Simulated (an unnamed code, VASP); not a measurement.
# Cross-check of LaS between VASP and the unnamed code

One calculation is typed for both programs; each brings its own data sets and cutoff. How far apart do they land?

Calculated with the unnamed code; plane waves, with VASP 6.6.1 beside it; relaxation of cell and atoms at r2SCAN.

## (1) The structure

Symmetry: Fm-3m, No. 225, cubic system. The conventional cell has a = 5.854 Å, b = 5.854 Å, c = 5.854 Å, α = 90.00°, β = 90.00°, γ = 90.00°. Nearest to La lie 6 S at 2.93 Å. Nearest to S lie 6 La at 2.93 Å. Farther neighbours and most contacts between anions are not listed.

## (2) the unnamed code: relaxation of cell and atoms, r2SCAN

The unnamed code runs on its default PAW (the set named soft_2) files.

The relaxed volume is the usual yardstick between codes: its relative difference is about their pressure difference at one cell divided by the bulk modulus.

input.yaml

```yaml
crystal:
  lattice:
    - [0.0, 2.927, 2.927]
    - [2.927, 0.0, 2.927]
    - [2.927, 2.927, 0.0]
  atoms:
    - { symbol: La, position: [0.0, 0.0, 0.0] }
    - { symbol: S, position: [0.5, 0.5, 0.5] }
hamiltonian:
  xc: r2scan
  pseudopotentials: { kind: paw }
kpoints:
  mp_grid: { grid: [7, 7, 7] }
scf:
  occupations: { method: fermi_dirac, width: 0.05 }
relax:
  f_tol: 0.01
  max_steps: 60
  cell: { stress_tol: 0.05 }
output:
  forces: true
  stress: true
```

Run with:

```bash
$ dft run input.yaml --threads 4 --pin off --max-ram 9216MiB --backend cpu --events-out ev --progress --plain --runs-dir out
```

Numbers of over 12 decimals in the logs are rounded to 6 here.

The log of the run:

```text
Engine: dft, aarch64-unknown-linux-gnu
Pseudopotentials: kind: paw
Pseudopotential: La, paw, valence charge 11, recommended cutoff 500 eV (meta_gga), La.paw
Pseudopotential: S, paw, valence charge 6, recommended cutoff 500 eV (meta_gga), S.paw
Functional definition: r2SCAN
  parameter k0 = 0.174
  parameter k1 = 0.065
  parameter a1 = 4.9479
  exchange = r2scan_x(k0 = k0, k1 = k1, a1 = a1)
  correlation = r2scan_c
Crystal: 2 atoms, lattice volume = 50.153 Å³
Basis set: ecut = 500 eV, 1243 PW (Γ), exchange–correlation on 128×128×128 points (64 copies of the dense FFT grid, shifted against one another)
Bands: 13, of which v1, the nominal top of the filled ones, is band 9 counted from 1 (8 counted from 0)
Symmetry: 48 space group operations
Space group: Fm-3m (ITA 225), of the structure as read, at distance tolerance 3.7e-5 Å
k-points: 20 of 343
Non-local potential: La, projectors of the file, l = 0: 3, l = 1: 2, l = 2: 2, l = 3: 3
Non-local potential: S, projectors of the file, l = 0: 2, l = 1: 2, l = 2: 2
PAW form: soft (Blöchl's): semilocal exchange-correlation on the pseudo side does not see the compensation charge
PAW frozen core: La, regenerated for the run's functional (the file was generated under x = pbe(κ = 0.804, μ = 0.219515), c = pbe(β = 0.066725))
PAW frozen core: S, regenerated for the run's functional (the file was generated under x = pbe(κ = 0.804, μ = 0.219515), c = pbe(β = 0.066725))
PAW one-centre angular grid: La, 974 points (default); XC on 160 Gauss nodes
PAW one-centre angular grid: S, 302 points (default); XC on 160 Gauss nodes
Initial density: superposition of atomic densities (neutral atoms: chi_scale 0, normalization atom), corrected by the library's trained network
Initial wavefunctions: pseudopotential atomic-orbital guess
Functional: x = r2scan, c = r2scan; τ floored in thin density (d = 2e-4 eV/Å³)
SCF iter   1: F=—  HF=-7175.299810 eV  |F-HF|=—  |Δ(HF+E_count)|=         —  Δρ=8.55e-3  dr2=4.50e-2  dr2_τ=9.71e-3  ethr=1.77e-3  ⟨swp⟩=4.8  Hψ=1340  notcnv=0
preconditioner: auto → Kerker (q_TF=auto, 2.278 Å⁻¹)  [metal: Δε(μ)=0.046 eV  Ē_g=12.798 eV  σ=0.050 eV  W_gap=0.23  n_scr=14 (ndim 8)  ℏωp=20.3 eV  f_vac=0.000  D(μ)=1.53/eV (n_scr^D=14)]
SCF iter   2: F=—  HF=-7175.355240 eV  |F-HF|=—  |Δ(HF+E_count)|=   5.54e-2  Δρ=4.48e-3  dr2=1.36e-2  dr2_τ=4.13e-4  ethr=2.65e-4  ⟨swp⟩=3.0  Hψ=719  notcnv=0
SCF iter   3: F=—  HF=-7175.351677 eV  |F-HF|=—  |Δ(HF+E_count)|=   3.56e-3  Δρ=9.59e-4  dr2=3.20e-4  dr2_τ=6.97e-5  ethr=8.03e-5  ⟨swp⟩=3.0  Hψ=575  notcnv=0
SCF iter   4: F=—  HF=-7175.351795 eV  |F-HF|=—  |Δ(HF+E_count)|=   1.18e-4  Δρ=3.38e-4  dr2=6.84e-5  dr2_τ=4.38e-6  ethr=1.88e-6  ⟨swp⟩=2.0  Hψ=507  notcnv=0
SCF iter   5: F=—  HF=-7175.351803 eV  |F-HF|=—  |Δ(HF+E_count)|=   7.25e-6  Δρ=6.88e-5  dr2=3.05e-6  dr2_τ=5.75e-8  ethr=4.03e-7  ⟨swp⟩=2.9  Hψ=444  notcnv=0
SCF iter   6: F=-7175.351803 eV  HF=-7175.351803 eV  |F-HF|=9.76e-9  |Δ(HF+E_count)|=   7.61e-7  Δρ=1.08e-5  dr2=6.36e-8  dr2_τ=2.37e-9  ethr=5.88e-10  ⟨swp⟩=4.0  Hψ=1092  notcnv=0
SCF 1 converged in 6 iterations: F = -7175.351803 eV  dr2 = 6.36e-8
  greatest PAW one-centre occupation: 0.965 electrons in one spin orbital (limit 2), on the La atom at site 0 (counted from 0), in its partial waves of l = 0
relax step   1: F+E_penalty+E_count = -7175.35180335 eV  Δ(F+E_penalty+E_count) = +0.000e0 eV  max|allowed force component| = 2.087e-30 eV/Å  Δτ_max = 0.0000 Å  P = +1.634 GPa  Ω = 50.153 Å³  (6 SCF iters, dr2 threshold 1.00e-7 eV, accepted)
[...]
relax step   2: F+E_penalty+E_count = -7175.34779370 eV  Δ(F+E_penalty+E_count) = +4.010e-3 eV  max|allowed force component| = 1.065e-29 eV/Å  Δτ_max = 0.0000 Å  P = -1.996 GPa  Ω = 52.405 Å³  energy of the carried Pulay correction = -4.406e-4 eV  (5 SCF iters, dr2 threshold 2.00e-7 eV, rejected (line search))
[...]
relax step   3: F+E_penalty+E_count = -7175.35634280 eV  Δ(F+E_penalty+E_count) = -4.539e-3 eV  max|allowed force component| = 1.512e-29 eV/Å  Δτ_max = 0.0000 Å  P = -0.069 GPa  Ω = 51.142 Å³  energy of the carried Pulay correction = -1.975e-4 eV  (9 SCF iters, accepted)
[...]
relax step   4: F+E_penalty+E_count = -7175.35635980 eV  Δ(F+E_penalty+E_count) = -1.700e-5 eV  max|allowed force component| = 4.339e-30 eV/Å  Δτ_max = 0.0000 Å  P = -0.002 GPa  Ω = 51.101 Å³  energy of the carried Pulay correction = -1.895e-4 eV  (4 SCF iters, dr2 threshold 1.18e-8 eV, accepted)
[...]
relax step   5: F+E_penalty+E_count = -7175.35654678 eV  Δ(F+E_penalty+E_count) = -1.870e-4 eV  max|allowed force component| = 4.536e-30 eV/Å  Δτ_max = 0.0000 Å  P = -0.002 GPa  Ω = 51.101 Å³  stress off target by 1.79e-3 GPa  SCF on the basis re-selected at this cell (its energy is not comparable with the rows above)  (5 SCF iters)
basis re-selected at this cell: Δ(F+E_penalty+E_count) = -1.870e-4 eV, ΔP = +0.000 GPa vs the last step (what re-selecting the basis moved, of the pressure what is left beyond the Pulay correction that the steps carried, after the strain that the cell walked since its last selection, with what the two solves' SCF thresholds leave and, on support functions, any second-order correction that the steps lacked; it is no m [...]
SCF converged after 5 iterations
Free energy (F): -7175.356547 eV
Harris-Foulkes:  -7175.356547 eV  (|F-HF|=9.09e-13)
Internal energy: -7175.343731 eV  (E = F + TS)
E sigma→0 (E₀):  -7175.350139 eV
Entropy (-TS):   -0.012816 eV (-6.408 meV/atom)
Fermi energy:    11.847323 eV
--- Per-component energies (eV) ---
  E_band       = -33.424304
  E_kinetic    = 300.446893
  E_local      = -395.725443  (includes V_loc(G=0)·N_el)
  E_nonlocal   = 122.868098
  E_hartree    = 125.870741
  E_xc         = -225.298179
  E_vxc        = -256.380837  (∫ρ·V_xc dr)
  E_paw        = -6047.852604  (= ΣΔE_a)
  E_vpaw       = -68.735092  (= ΣTr[D̂ρ^β])
  E_aug_tail   = 0.000001  (compensation charges beyond the density's cutoff)
  E_vtau       = 12.360621  (kinetic-family band-sum trace: ∫τ·v_τ [+ j·A + Jᵃ·Aᵃ] dr)
  E_ewald      = -1055.611984
  E_core_change = -0.041254  (= ΣΔE_core)
  E_smearing   = -0.012816  (= −TS)
  E_closure    = 0.000000  (closes the sum)
  Σ components = -7175.356547   (vs F -7175.356547, Δ=0.00e0)
--- Forces (eV/Å), atoms counted from 1 ---
  atom   1  La    -0.00000000     0.00000000     0.00000000
  atom   2  S      0.00000000    -0.00000000     0.00000000
  max |Σ_I F_I| component: 6.71e-30 eV/Å
--- Stress (GPa, compression-positive) ---
       -0.001785      -0.000000      -0.000000
       -0.000000      -0.001785      -0.000000
       -0.000000      -0.000000      -0.001785
  P = ⅓ Tr σ = -0.0018 GPa (-0.018 kbar)
--- Relaxed structure (4 steps of the walk, 3 accepted, 1 SCFs on fresh bases) ---
  F+E_penalty+E_count = -7175.35654678 eV   max|allowed force component| = 4.536e-30 eV/Å   (the final SCF, on the basis selected at the relaxed cell)
  cell:  # Å, volume = 51.1014 Å³
    - [0, 2.945333, 2.945333]
    - [2.945333, 0, 2.945333]
    - [2.945333, 2.945333, 0]
  atoms:
    - { symbol: La, position: [0, 0, 0] }
    - { symbol: S, position: [0.500000, 0.500000, 0.500000] }
```

Elapsed: 4.7 s, on 4 threads of Arm Neoverse V1, shared host; peak memory 0.48 GiB; 16 s of CPU time.

## (3) VASP: relaxation of cell and atoms, r2SCAN

The same cell, functional, mesh and smearing now go to VASP, with its own data sets and cutoff.

Lines of VASP's logs that name or quote its potential files are left out.

INCAR

```
SYSTEM = LaS
PREC = Accurate
ENCUT = 520
EDIFF = 1E-06
NELM = 100
ISMEAR = -1
SIGMA = 0.05
LREAL = .FALSE.
ALGO = Normal
METAGGA = R2SCAN
LASPH = .TRUE.
NBANDS = 14
LORBIT = 11
LWAVE = .FALSE.
LCHARG = .FALSE.
KPAR = 2
IBRION = 2
NSW = 60
ISIF = 3
EDIFFG = -0.01
```

POSCAR

```
LaS
1.0
    0.0000000000      2.9270000000      2.9270000000
    2.9270000000      0.0000000000      2.9270000000
    2.9270000000      2.9270000000      0.0000000000
La S
1 1
Direct
    0.0000000000      0.0000000000      0.0000000000
    0.5000000000      0.5000000000      0.5000000000
```

KPOINTS

```
Automatic mesh
0
Gamma
7 7 7
0 0 0
```

The projector-augmented-wave data sets are La and S (PBE family, release 64).

Run with:

```bash
$ mpirun -np 2 vasp_std
```

The log of the run:

```text
[banner, memory and clock lines left out]
running    2 mpi-ranks, on    1 nodes
 distrk:  each k-point on    1 cores,    2 groups
 distr:  one band on    1 cores,    1 groups

 POSCAR found type information on POSCAR LaS
 POSCAR found :  2 types and       2 ions
|                                                                             |
|               ----> ADVICE to this user running VASP <----                  |
|                                                                             |
|     You enforced a specific xc type in the INCAR file but a different       |
|     [... a line on the potential file left out ...]
|     I HOPE YOU KNOW WHAT YOU ARE DOING!                                     |
|                                                                             |

 LDA part: xc-table for (None), standard interpolation
 POSCAR, INCAR and KPOINTS ok, starting setup
 FFT: planning ... GRIDC
 FFT: planning ... GRID_SOFT
 FFT: planning ... GRID
 WAVECAR not read
 entering main loop
       N       E                     dE             d eps       ncg     rms          rms(c)
DAV:   1     0.124503577530E+03    0.12450E+03   -0.63549E+03   560   0.169E+03
DAV:   2    -0.293326448851E+02   -0.15384E+03   -0.14616E+03   768   0.246E+02
DAV:   3    -0.463800589445E+02   -0.17047E+02   -0.16347E+02   892   0.118E+02
DAV:   4    -0.471620809019E+02   -0.78202E+00   -0.77005E+00  1002   0.216E+01
DAV:   5    -0.472126432339E+02   -0.50562E-01   -0.48136E-01   826   0.482E+00    0.543E+00
DAV:   6    -0.425947684697E+02    0.46179E+01   -0.13530E+00   896   0.893E+00    0.414E+00
DAV:   7    -0.426169066382E+02   -0.22138E-01   -0.47535E-01   936   0.479E+00    0.154E+00
DAV:   8    -0.426173411343E+02   -0.43450E-03   -0.10363E-01  1000   0.255E+00    0.982E-01
DAV:   9    -0.426215240292E+02   -0.41829E-02   -0.19032E-02   960   0.104E+00    0.261E-01
DAV:  10    -0.426213874822E+02    0.13655E-03   -0.17363E-03  1018   0.409E-01    0.134E-01
DAV:  11    -0.426218678683E+02   -0.48039E-03   -0.88642E-04   824   0.310E-01    0.226E-02
DAV:  12    -0.426218589613E+02    0.89071E-05   -0.17401E-04   988   0.165E-01    0.399E-02
DAV:  13    -0.426218769542E+02   -0.17993E-04   -0.76625E-05   756   0.716E-02    0.973E-03
DAV:  14    -0.426218803156E+02   -0.33614E-05   -0.22137E-05  1084   0.358E-02    0.644E-03
DAV:  15    -0.426218802710E+02    0.44611E-07   -0.30667E-06   774   0.136E-02
   1 F= -.42621880E+02 E0= -.42615606E+02  d E =-.426219E+02
 curvature:   0.00 expect dE= 0.000E+00 dE for cont linesearch  0.000E+00
 trial: gam= 0.00000 g(F)=  0.184E-57 g(S)=  0.132E-01 ort = 0.000E+00 (trialstep = 0.100E+01)
 search vector abs. value=  0.132E-01
 bond charge predicted
       N       E                     dE             d eps       ncg     rms          rms(c)
DAV:   1    -0.426779498169E+02   -0.56070E-01   -0.22669E+00   734   0.139E+01    0.163E+00
DAV:   2    -0.426318858157E+02    0.46064E-01   -0.21628E-01   960   0.584E+00    0.676E-01
DAV:   3    -0.426220261000E+02    0.98597E-02   -0.44853E-02   948   0.184E+00    0.263E-01
DAV:   4    -0.426222171049E+02   -0.19100E-03   -0.12812E-03  1042   0.278E-01    0.210E-01
DAV:   5    -0.426222065503E+02    0.10555E-04   -0.76294E-04   930   0.210E-01    0.305E-02
DAV:   6    -0.426222139218E+02   -0.73715E-05   -0.77205E-05   952   0.725E-02    0.177E-02
DAV:   7    -0.426222183707E+02   -0.44489E-05   -0.21393E-05   938   0.421E-02    0.729E-03
DAV:   8    -0.426222175748E+02    0.79586E-06   -0.11722E-05   962   0.233E-02    0.409E-03
DAV:   9    -0.426222171124E+02    0.46246E-06   -0.10574E-06   566   0.851E-03
   2 F= -.42622217E+02 E0= -.42615757E+02  d E =-.336841E-03
 trial-energy change:   -0.000337  1 .order   -0.000526   -0.013248    0.012196
 step:   0.5095(harm=  0.5207)  dis= 0.00000  next Energy=   -42.625230 (dE=-0.335E-02)
 bond charge predicted
       N       E                     dE             d eps       ncg     rms          rms(c)
DAV:   1    -0.426385219342E+02   -0.16304E-01   -0.54590E-01   746   0.698E+00    0.806E-01
DAV:   2    -0.426279872126E+02    0.10535E-01   -0.40197E-02   918   0.261E+00    0.346E-01
DAV:   3    -0.426251163599E+02    0.28709E-02   -0.14631E-02   918   0.111E+00    0.171E-01
DAV:   4    -0.426251568359E+02   -0.40476E-04   -0.56536E-04   974   0.223E-01    0.113E-01
DAV:   5    -0.426252090059E+02   -0.52170E-04   -0.23614E-04   920   0.116E-01    0.398E-02
DAV:   6    -0.426252273118E+02   -0.18306E-04   -0.75255E-05  1002   0.585E-02    0.191E-02
DAV:   7    -0.426252263596E+02    0.95221E-06   -0.45376E-06   764   0.141E-02
   3 F= -.42625226E+02 E0= -.42618858E+02  d E =-.334609E-02
 curvature:  -0.26 expect dE=-0.945E-06 dE for cont linesearch -0.945E-06
 trial: gam= 0.00000 g(F)=  0.602E-61 g(S)=  0.363E-05 ort =-0.219E-03 (trialstep = 0.902E+00)
 search vector abs. value=  0.363E-05
 reached required accuracy - stopping structural energy minimisation
```

Hardware: 2 MPI ranks of Intel Xeon 6975P-C (Granite Rapids), shared host.

Parts of OUTCAR (step 3):

```text
ion  position               nearest neighbor table
   1  0.000  0.000  0.000-   2 2.93   2 2.93   2 2.93   2 2.93   2 2.93   2 2.93
   2  0.500  0.500  0.500-   1 2.93   1 2.93   1 2.93   1 2.93   1 2.93   1 2.93

  LATTYP: Found a face centered cubic cell.
 ALAT       =     5.8540000000

 Subroutine GETGRP returns: Found 48 space group operations
 (whereof 48 operations were pure point group operations)

The static configuration has the point symmetry O_h .

 Found     20 irreducible k-points:

   k-points           NKPTS =     20   k-points in BZ     NKDIM =     20   number of bands    NBANDS=     14

   dimension x,y,z NGX =    32 NGY =   32 NGZ =   32
   dimension x,y,z NGXF=    64 NGYF=   64 NGZF=   64

   ENCUT  =  520.0 eV  38.22 Ry    6.18 a.u.   7.70  7.70  7.70*2*pi/ulx,y,z

   NELECT =      17.0000    total number of electrons

 k-points in reciprocal lattice and weights: Automatic mesh
   0.00000000  0.00000000  0.00000000       0.003
   0.14285714  0.00000000  0.00000000       0.023
   0.28571429  0.00000000  0.00000000       0.023
   0.42857143  0.00000000  0.00000000       0.023
   0.14285714  0.14285714  0.00000000       0.017
   0.28571429  0.14285714  0.00000000       0.070
   0.42857143  0.14285714  0.00000000       0.070
  -0.42857143  0.14285714  0.00000000       0.070
  -0.28571429  0.14285714  0.00000000       0.070
[...]
-0.42857143  0.42857143  0.14285714       0.070
  -0.28571429  0.42857143  0.14285714       0.070

 average (electrostatic) potential at core
       1-101.3839       2 -86.5452

 E-fermi :   9.1168

 k-point     1 :       0.0000    0.0000    0.0000
  band No.  band energies     occupation
    ...
      4      -8.5666      2.00000
      5      -5.7656      2.00000
      6       5.3044      2.00000
      7       5.3044      2.00000
      8       5.3044      2.00000
      9       9.1810      0.43387
     10       9.1810      0.43387
     11       9.1810      0.43387
     12      10.1890      0.00000
     13      10.1890      0.00000
    ...

 k-point     2 :       0.1429    0.0000    0.0000
  band No.  band energies     occupation
    ...
      5      -5.4171      2.00000
      6       4.7048      2.00000
      7       4.9321      2.00000
      8       4.9321      2.00000
      9       9.1443      0.73235
     10       9.4766      0.00150
     11       9.4766      0.00150
     12      10.6199      0.00000
     13      10.6199      0.00000
     14      10.7715      0.00000

 k-point     3 :       0.2857    0.0000    0.0000
  band No.  band energies     occupation
    ...
      4      -8.5979      2.00000
      5      -4.7755      2.00000
      6       3.6601      2.00000
      7       4.2941      2.00000
      8       4.2941      2.00000
      9       9.4303      0.00378
     10      10.1651      0.00000
     11      10.1651      0.00000
     12      10.9623      0.00000
     13      10.9623      0.00000
    ...

  Total       -0.0070831     -0.0070831     -0.0070831      0.0000000      0.0000000      0.0000000
  in kB       -0.2227436     -0.2227436     -0.2227436      0.0000000      0.0000000      0.0000000
  external PRESSURE =      -0.2227436 kB  Pullay stress =       0.0000000 kB

  energy-cutoff  :      520.00
  volume of cell :       50.95
      direct lattice vectors                 reciprocal lattice vectors
    -0.000000000  2.942392352  2.942392352    -0.169929751  0.169929751  0.169929751
     2.942392352 -0.000000000  2.942392352     0.169929751 -0.169929751  0.169929751
     2.942392352  2.942392352  0.000000000     0.169929751  0.169929751 -0.169929751

 POSITION                                       TOTAL-FORCE (eV/Angst)
 -----------------------------------------------------------------------------------
     -0.00000      0.00000      0.00000         0.000000      0.000000     -0.000000
      2.94239      2.94239      2.94239         0.000000     -0.000000      0.000000
 -----------------------------------------------------------------------------------
    total drift:                               -0.000000     -0.000000     -0.000000

  FREE ENERGIE OF THE ION-ELECTRON SYSTEM (eV)
  ---------------------------------------------------
  free  energy   TOTEN  =       -42.6252263596 eV

  energy  without entropy=      -42.6124896705  energy(sigma->0) =      -42.61885802

 reached required accuracy - stopping structural energy minimisation

 total charge
# of ion       s       p       d       f       tot
--------------------------------------------------
    1        1.980   5.677   0.711   0.163   8.531
    2        1.311   2.467   0.000   0.000   3.777
--------------------------------------------------
tot          3.291   8.144   0.711   0.163  12.308

[... 3 further parts left out ...]
```

This run has no spin polarisation. Its electron count is odd, so without a moment it is a metal by construction. The run keeps the 48 symmetry operations of its start, so it cannot find a distortion of lower symmetry.

## (4) Side by side

Known differences besides the potentials themselves: VASP keeps PBE cores, the unnamed code makes them for the functional; both relaxations stop at a tolerance, which leaves soft axes loose, and VASP keeps its plane-wave basis; the cutoff is 500 eV in the unnamed code and 520 eV in VASP; the unnamed code adds a Pulay correction to the stress that steers its cell, VASP none. Total energies have different zeros and are not compared.

The two programs side by side:

```
                                         quantity  unnamed  VASP  difference
                                      volume (Å³)   51.10  50.95     +0.30 %
edge a after relaxation, in the typed setting (Å)   4.165  4.161     +0.10 %
```

The walks stopped with 0.00 GPa left in the unnamed code and -0.02 GPa in VASP; each walk ends within a tolerance, so the volume difference is uncertain by about these residues over the bulk modulus, most in soft cells.

## (5) What came out

```json
{
 "difference in volume (relaxation of cell and atoms, r2SCAN)": "0.30 %"
}
```

The difference in volume is 0.30 % (relaxation of cell and atoms, r2SCAN), within the 1.2 % picked in this series as the mark of a large difference, as far as the stopping tolerances let one tell. Such differences can come from data sets, numerical settings and the points named under the comparisons, not from the functional's error against experiment.

[Lines on the potential files, build, host, timing and source positions are cut from VASP's logs without a mark.]

[Logs are printed without paths, hosts, clocks, repeated set-up lines and the standing remarks that a program may print on its own settings, such as how far it seeks lower states.]

[Hosts, paths, dates, database ids (printed as entryN), source tags and the programs' standing remarks are cut or masked in the printed files.]
